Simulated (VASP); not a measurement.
Here is a VASP 6.6.1 calculation.

Contents of INCAR:

```
ALGO = Normal ; EDIFF = 1E-6
ENCUT = 520 ; GGA = PS
ISIF = 2 ; ISMEAR = 1
LASPH = True ; LCHARG = False
LREAL = False ; LWAVE = False
NBANDS = 29 ; NELM = 100
PREC = Accurate ; SIGMA = 0.02
```

Contents of KPOINTS:

```
k-points
0
Gamma
  6 6 4
```

Contents of POSCAR:

```
Sr2ZnAs2
1.0
    4.3055562847      0.0000000028      0.0000000000
   -2.1527781448      3.7287211185      0.0000000000
    0.0000000000      0.0000000000      8.3462470684
Sr Zn As
2 1 2
Direct
    0.0000000000      0.0000000000      0.7077975915
    0.0000000000      0.0000000000      0.2922024085
    0.6666666667      0.3333333333      0.0000000000
    0.6666666667      0.3333333333      0.5000000000
    0.3333333333      0.6666666667      0.0000000000
```

Potentials or basis: VASP PAW PBE potentials, release 64 (Sr_sv, Zn, As).

The run is started by

```sh
$ cat potpaw_PBE.64/Sr_sv/POTCAR potpaw_PBE.64/Zn/POTCAR potpaw_PBE.64/As/POTCAR > POTCAR
$ mpirun -np 1 vasp_std > vasp.out
```

**Question.** Estimate the pressure.

**Answer.** 0.2 GPa.

**Question.** What does it give for the largest force?

**Answer.** 0.028 eV/Å.

**Question.** Estimate the band gap on the k mesh.

**Answer.** Zero (band 21 reaches 2.97 eV, above the bottom of band 22 at 2.81 eV).

Forces in eV/Å, atoms in the order of the input:
```
Sr   0.000  0.000  0.028
Sr   0.000  0.000 -0.028
Zn   0.000  0.000  0.000
As   0.000  0.000  0.000
As   0.000  0.000  0.000
```

Caveat: the PAW data sets were made with another functional, which shifts forces and pressure a little.

Cost: the PBEsol single point behind this (5 atoms in its input) took 74 s of wall time on one MPI rank of Intel Xeon Platinum 8259CL (Skylake/Cascade Lake). The host was shared, so the time is rough.
